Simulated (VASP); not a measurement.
# La4Si3Ir4 (a cell with a defect) in VASP: a series of runs

The runs below take La4Si3Ir4 (a cell with a defect) through single point, with PBE.

All numbers are computed with VASP 6.6.1; they aren't measurements. Logs are shortened: lines on timing, memory, paths and dates and some standing lists are left out, and cuts for length are marked.

## Step 1: The structure

The cell holds a defect, 11 atoms: a = 6.422 Å, b = 6.422 Å, c = 6.422 Å, α = 90.00°, β = 90.00°, γ = 90.00°.

## Step 2: Single point, PBE

File INCAR:

```
  ALGO = Fast
  EDIFF = 1E-6
  ENCUT = 520
  GGA = PE
  ISIF = 2
  ISMEAR = 0
  LASPH = T
  LCHARG = F
  LREAL = F
  LWAVE = F
  NBANDS = 57
  NELM = 100
  PREC = Accurate
  SIGMA = 0.1
```

File KPOINTS:

```
k-points
0
Gamma
  2 2 2
```

File POSCAR:

```
La4Si3Ir4
1.0
    6.4223620000      0.0000000000      0.0000000000
    0.0000000000      6.4223620000      0.0000000000
    0.0000000000      0.0000000000      6.4223620000
La Ir Si
4 4 3
Direct
    0.1646156040      0.1157166164      0.1298148563
    0.3531065362      0.8557312715      0.6310232902
    0.6408701347      0.3329595871      0.8503049190
    0.8257267342      0.5867509493      0.3547436286
    0.3705913806      0.4291285667      0.4416691242
    0.0211713385      0.6439540468      0.9494265505
    0.9794007252      0.1478068349      0.5381833039
    0.5981782092      0.8747238166      0.0207898589
    0.8439922882     -0.1128304509      0.7454992416
    0.3360733948      0.6472856871      0.1491209932
    0.1563214593      0.3935793404      0.7299555833
```

Potentials or basis: VASP PAW PBE potentials, release 64 (La, Ir, Si).

Started as:

```
> cat potpaw_PBE.64/La/POTCAR potpaw_PBE.64/Ir/POTCAR potpaw_PBE.64/Si/POTCAR > POTCAR
> mpirun -np 1 vasp_std > vasp.out
```

OUTCAR:

```text
EDIFF = 1E-6
   ENCUT = 520
   GGA = PE
   ISIF = 2
   ISMEAR = 0
   LASPH = T
   LREAL = F
   NELM = 100
   PREC = Accurate

 ion  position               nearest neighbor table
   1  0.165  0.116  0.130-   7 2.89  11 3.13   5 3.13  10 3.21   8 3.26   6 3.37
   2  0.353  0.856  0.631-   8 2.96   5 3.00   7 3.10   9 3.24   6 3.25  11 3.29   9 3.36  10 3.37

   3  0.641  0.333  0.850-   8 3.15   7 3.19   5 3.21   9 3.22   6 3.22  11 3.23  10 3.40
   4  0.826  0.587  0.355-   6 2.91   5 3.14   9 3.17   8 3.19   7 3.21
   5  0.371  0.429  0.442-  11 2.32  10 2.35   2 3.00   1 3.13   4 3.14   7 3.16   3 3.21
   6  0.021  0.644  0.949-  11 2.31   9 2.33  10 2.39   4 2.91   8 3.13   3 3.22   2 3.25   1 3.37

   7  0.979  0.148  0.538-  11 2.30   9 2.31   1 2.89   2 3.10   5 3.16   3 3.19   4 3.21
   8  0.598  0.875  0.021-   9 2.37  10 2.38   2 2.96   6 3.13   3 3.15   4 3.19   1 3.26
   9  0.844  0.887  0.745-   7 2.31   6 2.33   8 2.37   4 3.17   3 3.22   2 3.24   2 3.36
  10  0.336  0.647  0.149-   5 2.35   8 2.38   6 2.39   1 3.21   2 3.37   3 3.40
  11  0.156  0.394  0.730-   7 2.30   6 2.31   5 2.32   1 3.13   3 3.23   2 3.29

  LATTYP: Found a simple cubic cell.
 ALAT       =     6.4223620000

  Lattice vectors:

 A1 = (   6.4223620000,   0.0000000000,   0.0000000000)
 A2 = (   0.0000000000,   6.4223620000,   0.0000000000)
 A3 = (   0.0000000000,   0.0000000000,   6.4223620000)

Analysis of symmetry for initial positions (statically):
=====================================================================
 Subroutine PRICEL returns:
 Original cell was already a primitive cell.

 Routine SETGRP: Setting up the symmetry group for a
 simple cubic supercell.

 Subroutine GETGRP returns: Found  1 space group operations
 (whereof  1 operations were pure point group operations)
 out of a pool of 48 trial point group operations.

The static configuration has the point symmetry C_1 .

Analysis of symmetry for dynamics (positions and initial velocities):
=====================================================================
 Subroutine PRICEL returns:
 Original cell was already a primitive cell.

 Routine SETGRP: Setting up the symmetry group for a
 simple cubic supercell.

 Subroutine GETGRP returns: Found  1 space group operations
 (whereof  1 operations were pure point group operations)
 out of a pool of 48 trial point group operations.

The dynamic configuration has the point symmetry C_1 .

 Subroutine INISYM returns: Found  1 space group operations
[... 110 lines left out ...]
   NUPDOWN=      -1.0000    fix difference up-down
   EMIN   =  10.00;   EMAX   =-10.00  energy-range for DOS
   EFERMI =   0.00;   METHOD = LEGACY
   ISMEAR =     0;   SIGMA  =   0.10  broadening in eV -4-tet -1-fermi 0-gaus
   EFERMI_NEDOS =   21; number of points for ismear=-14 and -15
   IALGO  =     68    algorithm
   IMIX   =      4    mixing-type and parameters
     AMIX     =   0.40;   BMIX     =  1.00
     AMIX_MAG =   1.60;   BMIX_MAG =  1.00
  volume/ion in A,a.u.               =      24.08       162.51
  Fermi-wavevector in a.u.,A,eV,Ry     =   1.150737  2.174577 18.016768  1.324195
  Thomas-Fermi vector in A             =   2.287399
   LORBIT       =      0    0 simple, 1 ext, 2 COOP (PROOUT), +10 PAW based schemes
   GGA     = PE    functional components
   LHFCALC =     F    Hartree Fock is set to
   AEXX    =    0.0000 exact exchange contribution
   IVDW    =     0    specifies the selected vdW correction
   LEPSILON=     F    determine dielectric tensor
   LRPA    =     F    only Hartree local field effects (RPA)
 non-spin polarized calculation
 RMM-DIIS sequential band-by-band and
 Gauss-broadening in eV      SIGMA  =   0.10
  energy-cutoff  :      520.00
  volume of cell :      264.90
 maximum number of plane-waves:      7184
 NGX is ok and might be reduce to    48
   NGX = 23   NGY = 23   NGZ = 23

 number of electron      92.0000003 magnetization

 Free energy of the ion-electron system (eV)
  ---------------------------------------------------
  ext. energy  EPLUGINS =         0.00000000
  ---------------------------------------------------
  free energy    TOTEN  =       -79.07076433 eV

  energy without entropy =      -79.03899424  energy(sigma->0) =      -79.05487929

 E-fermi :   7.6647     XC(G=0): -10.4651

 val. band max:        7.5718414219   @ k =   0.0000   0.0000   0.0000
 cond. band min:       7.6651269451   @ k =   0.5000   0.5000   0.0000
 fundamental gap:      0.0932855232
 Fermi energy:         7.6647487531

 k-point     1 :       0.0000    0.0000    0.0000
  band No.  band energies     occupation
      1     -25.1422      2.00000
      2     -24.9138      2.00000
      3     -24.8578      2.00000
      4     -24.8527      2.00000
      5      -9.1379      2.00000
      6      -9.0741      2.00000
[... 469 lines left out ...]
     56       9.5108      0.00000
     57       9.8817      0.00000

------------------------ aborting loop because EDIFF is reached ----------------------------------------

  FORCE on cell =-STRESS in cart. coord.  units (eV):
  Direction    XX          YY          ZZ          XY          YZ          ZX
  --------------------------------------------------------------------------------------
  -------------------------------------------------------------------------------------
  Total       -3.5680563     -2.4644028      0.3066547      0.7298470      0.9754218     -0.7914530
  in kB      -21.5803227    -14.9052042      1.8547094      4.4142617      5.8995475     -4.7868674
  external PRESSURE =     -11.5436058 kB  Pullay stress =       0.0000000 kB

 VOLUME and BASIS-vectors are now :
 -----------------------------------------------------------------------------
  energy-cutoff  :      520.00
  volume of cell :      264.90
      direct lattice vectors                 reciprocal lattice vectors
     6.422362000  0.000000000  0.000000000     0.155705954  0.000000000  0.000000000
     0.000000000  6.422362000  0.000000000     0.000000000  0.155705954  0.000000000
     0.000000000  0.000000000  6.422362000     0.000000000  0.000000000  0.155705954

 POSITION                                       TOTAL-FORCE (eV/Angst)
 -----------------------------------------------------------------------------------
      1.05722      0.74317      0.83372         0.008419      0.055646     -0.033870
      2.26778      5.49582      4.05266        -0.098318      0.072947      0.022354
      4.11590      2.13839      5.46097         0.006034      0.131970     -0.046308
      5.30312      3.76833      2.27829        -0.022816      0.090641      0.023040
      2.38007      2.75602      2.83656         0.152969     -0.043680      0.002717
      0.13597      4.13571      6.09756         0.131915     -0.188396      0.115509
      6.29007      0.94927      3.45641        -0.277749      0.010611     -0.279647
      3.84172      5.61779      0.13352         0.028530      0.050889     -0.119277
      5.42042      5.69772      4.78787        -0.011912     -0.090934      0.305749
      2.15838      4.15710      0.95771         0.064800      0.052551      0.088303
      1.00395      2.52771      4.68804         0.018128     -0.142244     -0.078568
 -----------------------------------------------------------------------------------
    total drift:                               -0.003423     -0.003356      0.005224

  FREE ENERGIE OF THE ION-ELECTRON SYSTEM (eV)
  ---------------------------------------------------
  free  energy   TOTEN  =       -79.0707643336 eV

  energy  without entropy=      -79.0389942367  energy(sigma->0) =      -79.05487929
```

stdout:

```text
POSCAR found type information on POSCAR LaIrSi
 POSCAR found :  3 types and      11 ions
 scaLAPACK will be used
 LDA part: xc-table for (Slater+PW92), standard interpolation
 POSCAR, INCAR and KPOINTS ok, starting setup
 FFT: planning ... GRIDC
 FFT: planning ... GRID_SOFT
 FFT: planning ... GRID
 WAVECAR not read
 entering main loop
WARNING in EDDRMM: call to ZHEGV failed, returncode =   6  3     28
WARNING in EDDRMM: call to ZHEGV failed, returncode =   6  3     44
WARNING in EDDRMM: call to ZHEGV failed, returncode =   6  3     29
WARNING in EDDRMM: call to ZHEGV failed, returncode =   8  4     17
WARNING in EDDRMM: call to ZHEGV failed, returncode =   8  4     43
WARNING in EDDRMM: call to ZHEGV failed, returncode =   6  3     47
WARNING in EDDRMM: call to ZHEGV failed, returncode =   8  4     32
WARNING in EDDRMM: call to ZHEGV failed, returncode =   6  3     43
WARNING in EDDRMM: call to ZHEGV failed, returncode =   6  3     42
WARNING in EDDRMM: call to ZHEGV failed, returncode =   8  4     42
```

Wall time 10 min (1 thread of AMD EPYC 9R14 (Zen 4), shared host); peak memory 0.38 GiB.

Results:

```
Free energy            : -79.0708 eV
Pressure               : -1.2 GPa
Largest force          : 0.394 eV/Å
Band gap on the k mesh : none (metal or under the smearing width)
```

Forces in eV/Å, atoms in the order of the input:
```
La   0.008  0.056 -0.034
La  -0.098  0.073  0.022
La   0.006  0.132 -0.046
La  -0.023  0.091  0.023
Ir   0.153 -0.044  0.003
Ir   0.132 -0.188  0.116
Ir  -0.278  0.011 -0.280
Ir   0.029  0.051 -0.119
Si  -0.012 -0.091  0.306
Si   0.065  0.053  0.088
Si   0.018 -0.142 -0.079
```

Levels at points of the mesh, in eV from the Fermi level:
| k point | band 42 | band 43 | band 44 | band 45 | band 46 | band 47 | band 48 | band 49 | band 50 | band 51 |
| --- | --- | --- | --- | --- | --- | --- | --- | --- | --- | --- |
| (0.00, 0.00, 0.00) | -1.27 | -0.87 | -0.65 | -0.31 | -0.09 | 0.16 | 0.39 | 0.51 | 0.80 | 0.93 |
| (0.50, 0.00, 0.00) | -1.25 | -1.14 | -0.69 | -0.62 | -0.42 | -0.13 | 0.13 | 0.69 | 0.81 | 1.06 |
| (0.00, 0.50, 0.00) | -1.49 | -0.86 | -0.60 | -0.49 | 0.02 | 0.28 | 0.34 | 0.65 | 0.76 | 0.96 |
| (0.00, 0.00, 0.50) | -1.11 | -0.81 | -0.64 | -0.52 | -0.14 | 0.06 | 0.47 | 0.52 | 0.77 | 1.01 |
| (0.50, 0.50, 0.00) | -1.37 | -1.12 | -0.67 | -0.56 | -0.35 | 0.00 | 0.24 | 0.75 | 0.84 | 1.15 |
| (0.00, 0.50, 0.50) | -1.15 | -0.64 | -0.50 | -0.43 | -0.25 | 0.12 | 0.50 | 0.59 | 0.67 | 1.12 |
| (0.50, 0.00, 0.50) | -1.24 | -0.89 | -0.78 | -0.63 | -0.32 | 0.10 | 0.25 | 0.46 | 0.61 | 1.14 |
| (0.50, 0.50, 0.50) | -1.45 | -1.28 | -0.90 | -0.11 | 0.20 | 0.44 | 0.58 | 0.65 | 0.70 | 0.90 |

Caveat: the k mesh is coarse (spacing up to 0.49 Å⁻¹), so the values aren't converged. Spin-orbit coupling is left out, which matters for the levels of Ir, La.

## Step 3: Single point, PBE

File INCAR:

```
PREC = Accurate ; ENCUT = 520
EDIFF = 1E-6 ; ISMEAR = 0
SIGMA = 0.1 ; LREAL = F
LASPH = T ; NELM = 100
ALGO = Fast ; ISIF = 2
LWAVE = F ; LCHARG = T
GGA = PE ; LELF = T
LVHAR = T ; NBANDS = 57
```

File KPOINTS:

```
Automatic mesh
0
Gamma
  2 2 2
```

File POSCAR:

```
La4Si3Ir4
1.0
    6.4223620000      0.0000000000      0.0000000000
    0.0000000000      6.4223620000      0.0000000000
    0.0000000000      0.0000000000      6.4223620000
La Ir Si
4 4 3
Direct
    0.1565923877      0.1462166100      0.1453099343
    0.3543559208      0.8544887379      0.6456280415
    0.6460472019      0.3546491151      0.8433308493
    0.8546905329      0.6567233364      0.3539641646
    0.4538084275      0.3437837979      0.4089481409
    0.0974572906      0.5975964918      0.9025684008
    0.8435575572      0.0910249220      0.5461012631
    0.5910931212      0.9540790444      0.1565472329
    0.8238571728     -0.1315383655      0.8546375928
    0.3683868957      0.6456531102      0.1761733456
    0.1454469555      0.3239094900      0.6317169602
```

Potentials or basis: VASP PAW PBE potentials, release 64 (La, Ir, Si).

Started as:

```
> cat potpaw_PBE.64/La/POTCAR potpaw_PBE.64/Ir/POTCAR potpaw_PBE.64/Si/POTCAR > POTCAR
> mpirun -np 1 vasp_std > vasp.out
```

It took 8.2 min on 1 thread of AMD EPYC 9R14 (Zen 4), shared host; peak memory 0.38 GiB.

It converged, with:

```yaml
Free_energy: -80.2130 eV
Pressure: -8.8 GPa
Largest_force: 0.030 eV/Å
Band_gap_on_the_k_mesh: none (metal or under the smearing width)
```

Forces on the atoms (eV/Å):
```
La   0.012 -0.008  0.007
La   0.009  0.007 -0.008
La  -0.008 -0.004 -0.009
La  -0.007  0.008  0.007
Ir   0.018  0.004  0.009
Ir  -0.017 -0.017  0.017
Ir   0.005 -0.007 -0.015
Ir  -0.008  0.016 -0.006
Si  -0.004  0.003 -0.001
Si   0.002  0.000  0.002
Si  -0.001 -0.002 -0.004
```

Stress tensor (GPa, compression positive):
```
-8.81  0.56 -0.56
 0.56 -8.82 -0.56
-0.56 -0.56 -8.82
```

Levels at points of the mesh, in eV from the Fermi level:
```csv
k point,band 44,band 45,band 46,band 47,band 48,band 49
"(0.00, 0.00, 0.00)",-0.63,-0.17,-0.17,-0.03,0.70,0.70
"(0.50, 0.00, 0.00)",-0.66,-0.27,-0.04,0.11,0.50,0.60
"(0.00, 0.50, 0.00)",-0.66,-0.26,-0.04,0.11,0.50,0.60
"(0.00, 0.00, 0.50)",-0.66,-0.27,-0.04,0.11,0.50,0.60
"(0.50, 0.50, 0.00)",-0.68,-0.36,-0.18,0.18,0.41,0.78
"(0.00, 0.50, 0.50)",-0.68,-0.36,-0.18,0.18,0.41,0.78
"(0.50, 0.00, 0.50)",-0.68,-0.36,-0.18,0.18,0.41,0.78
"(0.50, 0.50, 0.50)",-1.18,-0.22,-0.22,0.35,0.47,0.47
```

Caveat: the k mesh is coarse (spacing up to 0.49 Å⁻¹), so the values aren't converged. The run has no spin-orbit coupling, so splittings on Ir, La are missing.
